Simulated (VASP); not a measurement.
# RbVF3 (Pm-3m) in VASP: single point with PBEsol

Aim: the single point of RbVF3 with PBEsol.

Everything below comes from runs of VASP 6.6.1. Logs are shortened: lines on timing, memory, paths and dates and some standing lists are left out, and cuts for length are marked.

### Step 1. The cell of the first run

Symmetry: Pm-3m, No. 221, cubic system. Conventional cell: a = 4.182 Å, b = 4.182 Å, c = 4.182 Å, α = 90.00°, β = 90.00°, γ = 90.00°. Within 3.9 Å of Rb (site symmetry m-3m) lie 12 F at 2.96 Å and 8 V at 3.62 Å. Within 2.8 Å of V (site symmetry m-3m) lie 6 F at 2.09 Å. F (site symmetry 4/mmm) has 2 V at 2.09 Å within 2.8 Å.

### Step 2. Single point, PBEsol, collinear spin, ferromagnetic start

The input, INCAR:

```
  PREC = Accurate
  ENCUT = 520
  EDIFF = 1E-6
  ISMEAR = 0
  SIGMA = 0.02
  LREAL = False
  LASPH = True
  NELM = 150
  ALGO = Normal
  ISIF = 2
  LWAVE = False
  LCHARG = False
  ISPIN = 2
  MAGMOM = 0.01 2.44 0.03 0.03 0.03
  LORBIT = 11
  NUPDOWN = 3.0
  LMAXMIX = 4
  GGA = PS
  NBANDS = 34
```

The input, KPOINTS:

```
Automatic mesh
0
Gamma
  8 8 8
```

The input, POSCAR:

```
RbVF3
1.0
    4.1820000000      0.0000000000      0.0000000000
    0.0000000000      4.1820000000      0.0000000000
    0.0000000000      0.0000000000      4.1820000000
Rb V F
1 1 3
Direct
    0.0000000000      0.0000000000      0.0000000000
    0.5000000000      0.5000000000      0.5000000000
    0.5000000000      0.5000000000      0.0000000000
    0.0000000000      0.5000000000      0.5000000000
    0.5000000000      0.0000000000      0.5000000000
```

Potentials or basis: VASP PAW PBE potentials, release 64 (Rb_sv, V_sv, F).

Run with:

```sh
> cat potpaw_PBE.64/Rb_sv/POTCAR potpaw_PBE.64/V_sv/POTCAR potpaw_PBE.64/F/POTCAR > POTCAR
> mpirun -np 1 vasp_std > vasp.out
```

OUTCAR:

```text
PREC = Accurate
   ENCUT = 520
   EDIFF = 1E-6
   ISMEAR = 0
   LREAL = False
   LASPH = True
   NELM = 150
   ISIF = 2
   ISPIN = 2
   LORBIT = 11
   NUPDOWN = 3.0
   GGA = PS

 ion  position               nearest neighbor table
   1  0.000  0.000  0.000-   3 2.96   4 2.96   5 2.96   4 2.96   5 2.96   3 2.96   4 2.96   4 2.96
                             3 2.96   5 2.96   5 2.96   3 2.96   2 3.62   2 3.62   2 3.62   2 3.62
   2  0.500  0.500  0.500-   3 2.09   4 2.09   5 2.09   3 2.09   5 2.09   4 2.09   1 3.62   1 3.62
                             1 3.62   1 3.62   1 3.62   1 3.62   1 3.62   1 3.62
   3  0.500  0.500  0.000-   2 2.09   2 2.09   1 2.96   1 2.96   1 2.96   1 2.96
   4  0.000  0.500  0.500-   2 2.09   2 2.09   1 2.96   1 2.96   1 2.96   1 2.96
   5  0.500  0.000  0.500-   2 2.09   2 2.09   1 2.96   1 2.96   1 2.96   1 2.96

  LATTYP: Found a simple cubic cell.
 ALAT       =     4.1820000000

  Lattice vectors:

 A1 = (   4.1820000000,   0.0000000000,   0.0000000000)
 A2 = (   0.0000000000,   4.1820000000,   0.0000000000)
 A3 = (   0.0000000000,   0.0000000000,   4.1820000000)

Analysis of symmetry for initial positions (statically):
=====================================================================
 Subroutine PRICEL returns:
 Original cell was already a primitive cell.

 Routine SETGRP: Setting up the symmetry group for a
 simple cubic supercell.

 Subroutine GETGRP returns: Found 48 space group operations
 (whereof 48 operations were pure point group operations)
 out of a pool of 48 trial point group operations.

The static configuration has the point symmetry O_h .

Analysis of symmetry for dynamics (positions and initial velocities):
=====================================================================
 Subroutine PRICEL returns:
 Original cell was already a primitive cell.

 Routine SETGRP: Setting up the symmetry group for a
 simple cubic supercell.

 Subroutine GETGRP returns: Found 48 space group operations
 (whereof 48 operations were pure point group operations)
 out of a pool of 48 trial point group operations.

The dynamic configuration has the point symmetry O_h .

Analysis of structural, dynamic, and magnetic symmetry:
=====================================================================
 Subroutine PRICEL returns:
 Original cell was already a primitive cell.

 Routine SETGRP: Setting up the symmetry group for a
 simple cubic supercell.

 Subroutine GETGRP returns: Found 48 space group operations
 (whereof 48 operations were pure point group operations)
 out of a pool of 48 trial point group operations.

The overall configuration has the point symmetry O_h .

 Subroutine INISYM returns: Found 48 space group operations
 (whereof 48 operations are pure point group operations),
 and found     1 'primitive' translations

----------------------------------------------------------------------------------------

                                     Primitive cell

  volume of cell :      73.1395

  direct lattice vectors                    reciprocal lattice vectors
     4.182000000  0.000000000  0.000000000     0.239120038  0.000000000  0.000000000
     0.000000000  4.182000000  0.000000000     0.000000000  0.239120038  0.000000000
     0.000000000  0.000000000  4.182000000     0.000000000  0.000000000  0.239120038

  length of vectors
     4.182000000  4.182000000  4.182000000     0.239120038  0.239120038  0.239120038

  position of ions in fractional coordinates (direct lattice)
     0.000000000  0.000000000  0.000000000
     0.500000000  0.500000000  0.500000000
     0.500000000  0.500000000  0.000000000
     0.000000000  0.500000000  0.500000000
     0.500000000  0.000000000  0.500000000

  ion indices of the primitive-cell ions
   primitive index   ion index
                 1           1
                 2           2
                 3           3
                 4           4
                 5           5

----------------------------------------------------------------------------------------

 KPOINTS: Automatic mesh

Automatic generation of k-mesh.
 Grid dimensions read from file:
[... 25 lines left out ...]
  0.375000  0.000000  0.000000      6.000000
  0.500000  0.000000  0.000000      3.000000
  0.125000  0.125000  0.000000     12.000000
[... 16 lines left out ...]
  0.375000  0.375000  0.125000     24.000000
  0.500000  0.375000  0.125000     24.000000
 [... further k-points ...]
   k-points           NKPTS =     35   k-points in BZ     NKDIM =     35   number of bands    NBANDS=     34
   number of dos      NEDOS =    301   number of ions     NIONS =      5
   total plane-waves  NPLWV =  32768
   dimension x,y,z NGX =    32 NGY =   32 NGZ =   32
   dimension x,y,z NGXF=    64 NGYF=   64 NGZF=   64
   ions per type =               1   1   3
   NGX,Y,Z   is equivalent  to a cutoff of  12.72, 12.72, 12.72 a.u.
   NGXF,Y,Z  is equivalent  to a cutoff of  25.44, 25.44, 25.44 a.u.
 SYSTEM =  unknown system
   PREC   = accura    normal or accurate (medium, high low for compatibility)
   ISTART =      0    job   : 0-new  1-cont  2-samecut
   ICHARG =      2    charge: 1-file 2-atom 10-const
   ISPIN  =      2    spin polarized calculation?
   LNONCOLLINEAR =      F non collinear calculations
   LSORBIT =      F    spin-orbit coupling
   LASPH  =      T    aspherical Exc in radial PAW
   ENCUT  =  520.0 eV  38.22 Ry    6.18 a.u.   7.78  7.78  7.78*2*pi/ulx,y,z
   NELM   =    150;   NELMIN=  2; NELMDL= -5     # of ELM steps
   EDIFF  = 0.1E-05   stopping-criterion for ELM
   LREAL  =      F    real-space projection
   EDIFFG = 0.1E-04   stopping-criterion for IOM
   NSW    =      0    number of steps for IOM
   IBRION =     -1    ionic relax: 0-MD 1-quasi-New 2-CG
   NFREE  =      0    steps in history (QN), initial steepest desc. (CG)
   ISIF   =      2    stress and relaxation
   ISYM   =      2    0-nonsym 1-usesym 2-fastsym
   POTIM  = 0.5000    time-step for ionic-motion
   TEBEG  =    0.0;   TEEND  =   0.0 temperature during run
   PSTRESS=    0.0 pullay stress
   NELECT =      43.0000    total number of electrons
   NUPDOWN=       3.0000    fix difference up-down
   EMIN   =  10.00;   EMAX   =-10.00  energy-range for DOS
   EFERMI =   0.00;   METHOD = LEGACY
   ISMEAR =     0;   SIGMA  =   0.02  broadening in eV -4-tet -1-fermi 0-gaus
   EFERMI_NEDOS =   21; number of points for ismear=-14 and -15
   IALGO  =     38    algorithm
   IMIX   =      4    mixing-type and parameters
     AMIX     =   0.40;   BMIX     =  1.00
     AMIX_MAG =   1.60;   BMIX_MAG =  1.00
  volume/ion in A,a.u.               =      14.63        98.71
  Fermi-wavevector in a.u.,A,eV,Ry     =   1.371451  2.591667 25.590896  1.880878
  Thomas-Fermi vector in A             =   2.497147
   LORBIT       =     11    0 simple, 1 ext, 2 COOP (PROOUT), +10 PAW based schemes
   GGA     = PS    functional components
   LHFCALC =     F    Hartree Fock is set to
   AEXX    =    0.0000 exact exchange contribution
   IVDW    =     0    specifies the selected vdW correction
   LEPSILON=     F    determine dielectric tensor
   LRPA    =     F    only Hartree local field effects (RPA)
 spin polarized calculation
 Gauss-broadening in eV      SIGMA  =   0.02
  energy-cutoff  :      520.00
  volume of cell :       73.14
 maximum number of plane-waves:      1996
 NGX is ok and might be reduce to    32
   NGX = 15   NGY = 15   NGZ = 15

 number of electron      42.9999988 magnetization       2.9999948

 Free energy of the ion-electron system (eV)
  ---------------------------------------------------
  ext. energy  EPLUGINS =         0.00000000
  ---------------------------------------------------
  free energy    TOTEN  =       -29.46603192 eV

  energy without entropy =      -29.46603192  energy(sigma->0) =      -29.46603192

 E-fermi :  -1.1999     XC(G=0): -10.0837

 val. band max:        4.6185122328   @ k =   0.5000   0.5000   0.5000
 cond. band min:       5.1813855114   @ k =   0.0000   0.0000   0.0000
 fundamental gap:      0.5628732786
 Fermi energy:         4.7954168891

 spin component 1

 k-point     1 :       0.0000    0.0000    0.0000
  band No.  band energies     occupation
      1     -60.4714      1.00000
      2     -34.5063      1.00000
      3     -34.5062      1.00000
      4     -34.5061      1.00000
      5     -23.3706      1.00000
      6     -20.9226      1.00000
[... 853 lines left out ...]
     32      13.4865      0.00000
     33      13.9654      0.00000

 [... further k-points ...]

 spin component 2

 k-point     1 :       0.0000    0.0000    0.0000
  band No.  band energies     occupation
      1     -57.8732      1.00000
      2     -31.9393      1.00000
      3     -31.9393      1.00000
      4     -31.9393      1.00000
      5     -23.3646      1.00000
      6     -20.8554      1.00000
[... 853 lines left out ...]
     32      13.5656      0.00000
     33      14.3399      0.00000

 [... further k-points ...]

 [bands above 33 left out]

------------------------ aborting loop because EDIFF is reached ----------------------------------------

  FORCE on cell =-STRESS in cart. coord.  units (eV):
  Direction    XX          YY          ZZ          XY          YZ          ZX
  --------------------------------------------------------------------------------------
  -------------------------------------------------------------------------------------
  Total       -0.6982413     -0.6982413     -0.6982413      0.0000000     -0.0000000      0.0000000
  in kB      -15.2955117    -15.2955117    -15.2955117      0.0000000     -0.0000000      0.0000000
  external PRESSURE =     -15.2955117 kB  Pullay stress =       0.0000000 kB

 VOLUME and BASIS-vectors are now :
 -----------------------------------------------------------------------------
  energy-cutoff  :      520.00
  volume of cell :       73.14
      direct lattice vectors                 reciprocal lattice vectors
     4.182000000  0.000000000  0.000000000     0.239120038  0.000000000  0.000000000
     0.000000000  4.182000000  0.000000000     0.000000000  0.239120038  0.000000000
     0.000000000  0.000000000  4.182000000     0.000000000  0.000000000  0.239120038

 POSITION                                       TOTAL-FORCE (eV/Angst)
 -----------------------------------------------------------------------------------
      0.00000      0.00000      0.00000         0.000000      0.000000      0.000000
      2.09100      2.09100      2.09100         0.000000      0.000000      0.000000
      2.09100      2.09100      0.00000         0.000000      0.000000      0.000000
      0.00000      2.09100      2.09100         0.000000      0.000000      0.000000
      2.09100      0.00000      2.09100         0.000000      0.000000      0.000000
 -----------------------------------------------------------------------------------
    total drift:                                0.000000     -0.000000     -0.000000

  FREE ENERGIE OF THE ION-ELECTRON SYSTEM (eV)
  ---------------------------------------------------
  free  energy   TOTEN  =       -29.4660319227 eV

  energy  without entropy=      -29.4660319227  energy(sigma->0) =      -29.46603192

 total charge

# of ion       s       p       d       tot
------------------------------------------
    1        1.936   5.358   0.027   7.321
    2        2.130   6.111   3.120  11.361
    3        1.727   4.361   0.000   6.088
    4        1.727   4.361   0.000   6.088
    5        1.727   4.361   0.000   6.088
--------------------------------------------------
tot          9.247  24.551   3.147  36.945

 magnetization (x)

# of ion       s       p       d       tot
------------------------------------------
    1       -0.000   0.000   0.003   0.003
    2        0.012   0.012   2.632   2.656
    3       -0.001   0.019   0.000   0.018
    4       -0.001   0.019   0.000   0.018
    5       -0.001   0.019   0.000   0.018
--------------------------------------------------
tot          0.009   0.069   2.635   2.713
```

Run time: 58 s. Hardware: 1 thread of Intel Xeon 6975P-C (Granite Rapids), shared host; peak memory 0.28 GiB.

Results:

```
Free energy                                           : -29.4660 eV
Pressure                                              : -1.5 GPa
Net moment                                            : 3.00 μB per cell
Site moments                                          : Rb +0.00; V +2.66; F +0.02 μB
Valence electrons inside the program's atomic spheres : Rb 7.32; V 11.36; F 6.09
```

Caveat: the PAW data sets were made with another functional, which shifts forces and pressure a little; the total moment is fixed, so each spin has its own Fermi level and the state may be an excited one.
